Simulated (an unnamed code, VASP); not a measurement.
## InCu2 in VASP and in the unnamed code

```
In Cu
1.0
     4.29430    0.00000    0.00000
    -2.14715    3.71897    0.00000
     0.00000    0.00000    5.23280
In Cu
2 4
Direct
  0.36333 0.66667 0.75000
  0.66667 0.33333 0.25000
  0.33333 0.66667 0.25000
  0.66667 0.33333 0.75000
  0.00000 0.00000 0.00000
  0.00000 0.00000 0.50000
```

Alike in both runs: task single point; functional LDA; k mesh 5 × 5 × 3; no spin polarisation.

|  | VASP | unnamed code |
| --- | --- | --- |
| version | VASP 6.6.1 | unnamed code |
| potentials or method | VASP PAW LDA potentials, release 64 (In_d, Cu) | plane waves, PAW |
| plane-wave cutoff (eV) | 520 | 450 |
| occupations | methfessel-paxton of order 1, width 0.1 eV | cold |
| valence electrons in the cell | 70 | 102 |

VASP gave:

* gap on the k mesh at the Fermi level (eV): none
* rms of the force components (eV/Å): 0.393

Question: Estimate the unnamed code's values.

Answer: gap on the k mesh at the Fermi level (eV): none; rms of the force components (eV/Å): 0.392.

Atom by atom the forces differ by 0.002 eV/Å (rms over components). A gap of «none» marks a metal or a gap that the smearing closes. The two sets of potentials don't hold the same shells in valence.

Caveats: the k mesh is coarse (spacing up to 0.40 Å⁻¹), so the values aren't converged; forces of over 1 eV/Å show positions far from the minimum, so gaps and moduli don't describe the material at rest.
